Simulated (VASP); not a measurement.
# TiRh (P4/mmm) in VASP: single point with r2SCAN

Aim: the single point of TiRh with r2SCAN.

Everything below comes from runs of VASP 6.6.1. Logs are shortened: lines on timing, memory, paths and dates and some standing lists are left out, and cuts for length are marked.

**1. The cell of the first run**

Symmetry: P4/mmm, No. 123, tetragonal system. The conventional cell has a = 3.137 Å, b = 3.137 Å, c = 3.183 Å, α = 90.00°, β = 90.00°, γ = 90.00°. Ti (site symmetry 4/mmm) has 8 Rh at 2.73 Å and 6 Ti at 3.14 to 3.18 Å within 3.6 Å. Rh (site symmetry 4/mmm) has 8 Ti at 2.73 Å and 6 Rh at 3.14 to 3.18 Å within 3.6 Å.

**2. Single point, r2SCAN (strain +0.050 along x and y, -0.050 along z)**

Contents of POSCAR:

```
TiRh
1.0
    3.1374000000      0.0000000000      0.0000000000
    0.0000000000      3.1374000000      0.0000000000
    0.0000000000      0.0000000000      3.1825000000
Ti Rh
1 1
Direct
    0.5000000000      0.5000000000      0.5000000000
    0.0000000000      0.0000000000      0.0000000000
```

Contents of INCAR.step1:

```
SYSTEM = TiRh
  ALGO = Normal
  EDIFF = 1E-4
  ENCUT = 520
  GGA = PE
  ISMEAR = 0
  LASPH = .True.
  LCHARG = .False.
  LREAL = .False.
  LWAVE = .True.
  NBANDS = 20
  NELM = 60
  PREC = Accurate
  SIGMA = 0.15
```

Contents of INCAR.step2:

```
SYSTEM = TiRh
  ALGO = Normal
  EDIFF = 1E-6
  ENCUT = 520
  ISIF = 2
  ISMEAR = 0
  ISTART = 1
  LASPH = .True.
  LCHARG = .True.
  LELF = .True.
  LMIXTAU = .True.
  LREAL = .False.
  LVHAR = .True.
  LWAVE = .False.
  METAGGA = R2SCAN
  NBANDS = 20
  NELM = 60
  PREC = Accurate
  SIGMA = 0.15
```

Contents of KPOINTS:

```
k-points
0
Gamma
  16 16 14
  0 0 0
```

Potentials or basis: VASP PAW PBE potentials, release 64 (Ti_sv, Rh_pv).

Launch:

```
$ cat potpaw_PBE.64/Ti_sv/POTCAR potpaw_PBE.64/Rh_pv/POTCAR > POTCAR
$ cp INCAR.step1 INCAR
$ mpirun -np 1 vasp_std > vasp.out
$ cp INCAR.step2 INCAR
$ mpirun -np 1 vasp_std > vasp.out
```

OUTCAR:

```text
SYSTEM = TiRh
   EDIFF = 1E-6
   ENCUT = 520
   ISIF = 2
   ISMEAR = 0
   ISTART = 1
   LASPH = .True.
   LREAL = .False.
   METAGGA = R2SCAN
   NELM = 60
   PREC = Accurate

 ion  position               nearest neighbor table
   1  0.500  0.500  0.500-   2 2.73   2 2.73   2 2.73   2 2.73   2 2.73   2 2.73   2 2.73   2 2.73

   2  0.000  0.000  0.000-   1 2.73   1 2.73   1 2.73   1 2.73   1 2.73   1 2.73   1 2.73   1 2.73

  LATTYP: Found a simple tetragonal cell.
 ALAT       =     3.1374000000
 C/A-ratio  =     1.0143749602

  Lattice vectors:

 A1 = (   3.1374000000,   0.0000000000,   0.0000000000)
 A2 = (   0.0000000000,   3.1374000000,   0.0000000000)
 A3 = (   0.0000000000,   0.0000000000,   3.1825000000)

Analysis of symmetry for initial positions (statically):
=====================================================================
 Subroutine PRICEL returns:
 Original cell was already a primitive cell.

 Routine SETGRP: Setting up the symmetry group for a
 simple tetragonal supercell.

 Subroutine GETGRP returns: Found 16 space group operations
 (whereof 16 operations were pure point group operations)
 out of a pool of 16 trial point group operations.

The static configuration has the point symmetry D_4h.

Analysis of symmetry for dynamics (positions and initial velocities):
=====================================================================
 Subroutine PRICEL returns:
 Original cell was already a primitive cell.

 Routine SETGRP: Setting up the symmetry group for a
 simple tetragonal supercell.

 Subroutine GETGRP returns: Found 16 space group operations
 (whereof 16 operations were pure point group operations)
 out of a pool of 16 trial point group operations.

The dynamic configuration has the point symmetry D_4h.

 Subroutine INISYM returns: Found 16 space group operations
 (whereof 16 operations are pure point group operations),
 and found     1 'primitive' translations

----------------------------------------------------------------------------------------

                                     Primitive cell

  volume of cell :      31.3262

  direct lattice vectors                    reciprocal lattice vectors
[... 79 lines left out ...]
   ISTART =      1    job   : 0-new  1-cont  2-samecut
   ICHARG =      0    charge: 1-file 2-atom 10-const
   ISPIN  =      1    spin polarized calculation?
   LNONCOLLINEAR =      F non collinear calculations
   LSORBIT =      F    spin-orbit coupling
   LASPH  =      T    aspherical Exc in radial PAW
   ENCUT  =  520.0 eV  38.22 Ry    6.18 a.u.   5.83  5.83  5.92*2*pi/ulx,y,z
   NELM   =     60;   NELMIN=  2; NELMDL=  0     # of ELM steps
   EDIFF  = 0.1E-05   stopping-criterion for ELM
   LREAL  =      F    real-space projection
   EDIFFG = 0.1E-04   stopping-criterion for IOM
   NSW    =      0    number of steps for IOM
   IBRION =     -1    ionic relax: 0-MD 1-quasi-New 2-CG
   NFREE  =      0    steps in history (QN), initial steepest desc. (CG)
   ISIF   =      2    stress and relaxation
   ISYM   =      2    0-nonsym 1-usesym 2-fastsym
   POTIM  = 0.5000    time-step for ionic-motion
   TEBEG  =    0.0;   TEEND  =   0.0 temperature during run
   PSTRESS=    0.0 pullay stress
   NELECT =      27.0000    total number of electrons
   NUPDOWN=      -1.0000    fix difference up-down
   EMIN   =  10.00;   EMAX   =-10.00  energy-range for DOS
   EFERMI =   0.00;   METHOD = LEGACY
   ISMEAR =     0;   SIGMA  =   0.15  broadening in eV -4-tet -1-fermi 0-gaus
   EFERMI_NEDOS =   21; number of points for ismear=-14 and -15
   IALGO  =     38    algorithm
   IMIX   =      4    mixing-type and parameters
     AMIX     =   0.40;   BMIX     =  1.00
     AMIX_MAG =   1.60;   BMIX_MAG =  1.00
  volume/ion in A,a.u.               =      15.66       105.70
  Fermi-wavevector in a.u.,A,eV,Ry     =   1.557973  2.944143 33.025162  2.427281
  Thomas-Fermi vector in A             =   2.661546
   LORBIT       =      0    0 simple, 1 ext, 2 COOP (PROOUT), +10 PAW based schemes
   METAGGA = R2SCAN    functional components
   LHFCALC =     F    Hartree Fock is set to
   AEXX    =    0.0000 exact exchange contribution
   IVDW    =     0    specifies the selected vdW correction
   LEPSILON=     F    determine dielectric tensor
   LRPA    =     F    only Hartree local field effects (RPA)
 non-spin polarized calculation
 Gauss-broadening in eV      SIGMA  =   0.15
  energy-cutoff  :      520.00
  volume of cell :       31.33
 maximum number of plane-waves:       866
 NGX is ok and might be reduce to    24
   NGX = 11   NGY = 11   NGZ = 11

 number of electron      26.9999989 magnetization

 Free energy of the ion-electron system (eV)
  ---------------------------------------------------
  ext. energy  EPLUGINS =         0.00000000
  ---------------------------------------------------
  free energy    TOTEN  =       -38.60559585 eV

  energy without entropy =      -38.57216176  energy(sigma->0) =      -38.58887881

 E-fermi :  10.1941     XC(G=0): -13.6630

 val. band max:       10.1928731211   @ k =   0.3750   0.3750   0.3571
 cond. band min:      10.2018598445   @ k =   0.4375   0.3750   0.2143
 fundamental gap:      0.0089867234
 Fermi energy:        10.1940934188

 k-point     1 :       0.0000    0.0000    0.0000
  band No.  band energies     occupation
      1     -49.9686      2.00000
      2     -37.9992      2.00000
      3     -37.9992      2.00000
      4     -37.9977      2.00000
      5     -25.0604      2.00000
      6     -25.0502      2.00000
[... 541 lines left out ...]
     19      13.2833      0.00000
     20      23.4043      0.00000

 [... further k-points ...]

------------------------ aborting loop because EDIFF is reached ----------------------------------------

  FORCE on cell =-STRESS in cart. coord.  units (eV):
  Direction    XX          YY          ZZ          XY          YZ          ZX
  --------------------------------------------------------------------------------------
  -------------------------------------------------------------------------------------
  Total       -1.9842990     -1.9842990     -1.8071715      0.0000000      0.0000000      0.0000000
  in kB     -101.4867840   -101.4867840    -92.4276173      0.0000000      0.0000000      0.0000000
  external PRESSURE =     -98.4670618 kB  Pullay stress =       0.0000000 kB

 VOLUME and BASIS-vectors are now :
 -----------------------------------------------------------------------------
  energy-cutoff  :      520.00
  volume of cell :       31.33
      direct lattice vectors                 reciprocal lattice vectors
     3.137400000  0.000000000  0.000000000     0.318735258  0.000000000  0.000000000
     0.000000000  3.137400000  0.000000000     0.000000000  0.318735258  0.000000000
     0.000000000  0.000000000  3.182500000     0.000000000  0.000000000  0.314218382

 POSITION                                       TOTAL-FORCE (eV/Angst)
 -----------------------------------------------------------------------------------
      1.56870      1.56870      1.59125         0.000000      0.000000      0.000000
      0.00000      0.00000      0.00000         0.000000      0.000000      0.000000
 -----------------------------------------------------------------------------------
    total drift:                                0.000000      0.000000     -0.000000

  FREE ENERGIE OF THE ION-ELECTRON SYSTEM (eV)
  ---------------------------------------------------
  free  energy   TOTEN  =       -38.6055958511 eV

  energy  without entropy=      -38.5721617607  energy(sigma->0) =      -38.58887881
```

OSZICAR.step1:

```text
N       E                     dE             d eps       ncg     rms          rms(c)
DAV:   1     0.301590981946E+03    0.30159E+03   -0.14977E+04 14432   0.159E+03
DAV:   2     0.425242376022E+00   -0.30117E+03   -0.29273E+03 15032   0.473E+02
DAV:   3    -0.182023682404E+02   -0.18628E+02   -0.18309E+02 23980   0.109E+02
DAV:   4    -0.189254440350E+02   -0.72308E+00   -0.72066E+00 17292   0.164E+01
DAV:   5    -0.189479465729E+02   -0.22503E-01   -0.22501E-01 18932   0.242E+00    0.115E+01
DAV:   6    -0.188298750621E+02    0.11807E+00   -0.23122E+01 15212   0.340E+01    0.162E+01
DAV:   7    -0.168385173532E+02    0.19914E+01   -0.21195E+01 17140   0.288E+01    0.429E+00
DAV:   8    -0.165161333704E+02    0.32238E+00   -0.10758E+00 16840   0.811E+00    0.110E+00
DAV:   9    -0.165263685171E+02   -0.10235E-01   -0.10508E-01 18772   0.199E+00    0.907E-01
DAV:  10    -0.165202521128E+02    0.61164E-02   -0.38772E-02 16600   0.160E+00    0.126E-01
DAV:  11    -0.165205699777E+02   -0.31786E-03   -0.12156E-03 16468   0.332E-01    0.151E-01
DAV:  12    -0.165202492722E+02    0.32071E-03   -0.11218E-03 13748   0.208E-01    0.209E-02
DAV:  13    -0.165202476540E+02    0.16182E-05   -0.24629E-05  7900   0.428E-02
   1 F= -.16520248E+02 E0= -.16502818E+02  d E =-.348588E-01
```

It took 9.9 min on 1 thread of Intel Xeon 8259CL, shared host; peak memory 0.33 GiB.

Results:

```yaml
Free_energy: -38.6056 eV
Pressure: -9.8 GPa
Band_gap_on_the_k_mesh: zero (an odd number of electrons rules out a gap without spin polarisation)
```

Levels at points of the mesh, in eV from the Fermi level:
```tsv
k point	band 10	band 11	band 12	band 13	band 14	band 15	band 16	band 17
(0.00, 0.00, 0.00)	-5.15	-2.43	-2.43	-2.34	0.74	0.87	2.34	2.35
(0.50, 0.00, 0.00)	-3.65	-2.79	-2.72	-1.80	-1.02	0.21	0.32	0.49
(0.50, 0.50, 0.00)	-3.74	-3.74	-0.82	0.01	0.56	0.56	1.27	2.36
(0.00, 0.00, 0.50)	-3.73	-2.69	-2.69	-1.76	-1.07	0.28	0.33	0.33
(0.50, 0.00, 0.50)	-3.63	-3.61	-0.89	-0.12	0.45	0.46	1.13	2.32
(0.50, 0.50, 0.50)	-4.14	-1.87	-1.81	-1.81	-0.84	-0.77	2.37	2.42
```

Caveat: the cell differs from its parent crystal (strain +0.050 along x and y, -0.050 along z); the cell stands under tension; the PAW data sets were made with another functional, which shifts forces and pressure a little.
